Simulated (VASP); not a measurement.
A run of VASP 6.6.1 is set up as follows.

File POSCAR:

```
TcB
1.0
    2.8754300000      0.0000000000      0.0000000000
   -1.4377200000      2.4902000000      0.0000000000
    0.0000000000      0.0000000000      5.9458600000
Tc B
2 2
Direct
    0.0000000000      0.0000000000      0.0000000000
    0.0000000000      0.0000000000      0.5000000000
    0.6666666667      0.3333333333      0.7500000000
    0.3333333333      0.6666666667      0.2500000000
```

INCAR.step1

```
  PREC = Accurate
  ENCUT = 600
  ISMEAR = -1
  SIGMA = 0.1
  LREAL = False
  LASPH = True
  NELM = 100
  GGA = PE
  ALGO = Normal
  EDIFF = 1E-4
  LWAVE = True
  LCHARG = False
```

INCAR.step2

```
  PREC = Accurate
  ENCUT = 600
  EDIFF = 1E-6
  ISMEAR = -1
  SIGMA = 0.1
  LREAL = False
  LASPH = True
  NELM = 100
  ALGO = Normal
  ISIF = 3
  LWAVE = False
  LCHARG = False
  METAGGA = R2SCAN
  LMIXTAU = True
  IBRION = 2
  NSW = 80
  EDIFFG = -0.02
  ISTART = 1
```

File KPOINTS:

```
regular mesh
0
Gamma
  8 8 4
```

Potentials or basis: VASP PAW PBE potentials, release 64 (Tc_pv, B).

Command:

```sh
$ cat potpaw_PBE.64/Tc_pv/POTCAR potpaw_PBE.64/B/POTCAR > POTCAR
$ cp INCAR.step1 INCAR
$ mpirun -np 1 vasp_std > vasp.out
$ cp INCAR.step2 INCAR
$ mpirun -np 1 vasp_std > vasp.out
```

**Question.** Predict the band gap on the k mesh.

**Answer.** None (metal or under the smearing width).

**Question.** Estimate the relaxed cell.

**Answer.** a = 2.865 Å, b = 2.865 Å, c = 5.914 Å, α = 90.00°, β = 90.00°, γ = 120.00°.

**Question.** What does it give for the relaxed volume?

**Answer.** 10.51 Å³/atom.

**Question.** What does it give for the space group after relaxing (to 0.05 Å)?

**Answer.** P6_3/mmc (No. 194).

Stress tensor (GPa, compression positive):
```
 0.09  0.00  0.00
 0.00  0.09  0.00
 0.00  0.00 -0.22
```

Caveat: the PAW data sets were made with another functional, which shifts forces and pressure a little.

The r2SCAN cell relaxation behind this (4 atoms in its input) needed 2.6 min of wall time on one MPI rank of Intel Xeon 6975P-C (Granite Rapids). The host was shared, so the time is rough.
